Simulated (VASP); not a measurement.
## HfMg3: single point with PBEsol

Crystal: HfMg3.

```
Hf Mg
1.0
     3.02573    0.00000    0.00000
     0.00000    5.08932    0.00000
     0.00000    0.00000    5.79351
Hf Mg
1 3
Direct
  0.50000 0.00000 0.15988
  0.50000 0.50000 0.84918
  0.00000 0.50000 0.33285
  0.00000 0.00000 0.65809
```

The cell comes from a database or a generator and needn't be the stable form of this composition.

```json
{
  "Program": "VASP 6.6.1",
  "Task": "single point",
  "Functional": "PBEsol",
  "Potentials or basis": "VASP PAW PBE potentials, release 54 (Hf_pv, Mg)",
  "Cutoff": "520 eV",
  "k mesh": "9 × 5 × 5",
  "Occupations": "gaussian, width 0.1 eV",
  "Spin": "no spin polarisation"
}
```

```
Pressure               : -1.4 GPa
Largest force          : 0.083 eV/Å
Band gap on the k mesh : none (metal or under the smearing width)
```

Forces in eV/Å, atoms in the order of the input:
```
Hf   0.000  0.000 -0.056
Mg   0.000  0.000  0.068
Mg   0.000  0.000  0.071
Mg   0.000  0.000 -0.083
```

Stress tensor (GPa, compression positive):
```
-1.97  0.00  0.00
 0.00 -1.28  0.00
 0.00  0.00 -0.86
```

Levels at points of the mesh, in eV from the Fermi level:
```tsv
k point	band 4	band 5	band 6	band 7	band 8	band 9	band 10	band 11	band 12
(0.00, 0.00, 0.00)	-6.97	-3.12	-2.07	-1.93	-1.06	-0.27	0.26	3.30	3.75
```

It took 40 s on 1 thread of Intel(R) Xeon(R) Platinum 8259CL CPU @ 2.50GHz (Skylake/Cascade Lake), with other jobs on the host, peak memory 0.23 GiB.

Caveat: the PAW data sets were made with another functional, which shifts forces and pressure a little. The run has no spin-orbit coupling, so splittings on Hf are missing.
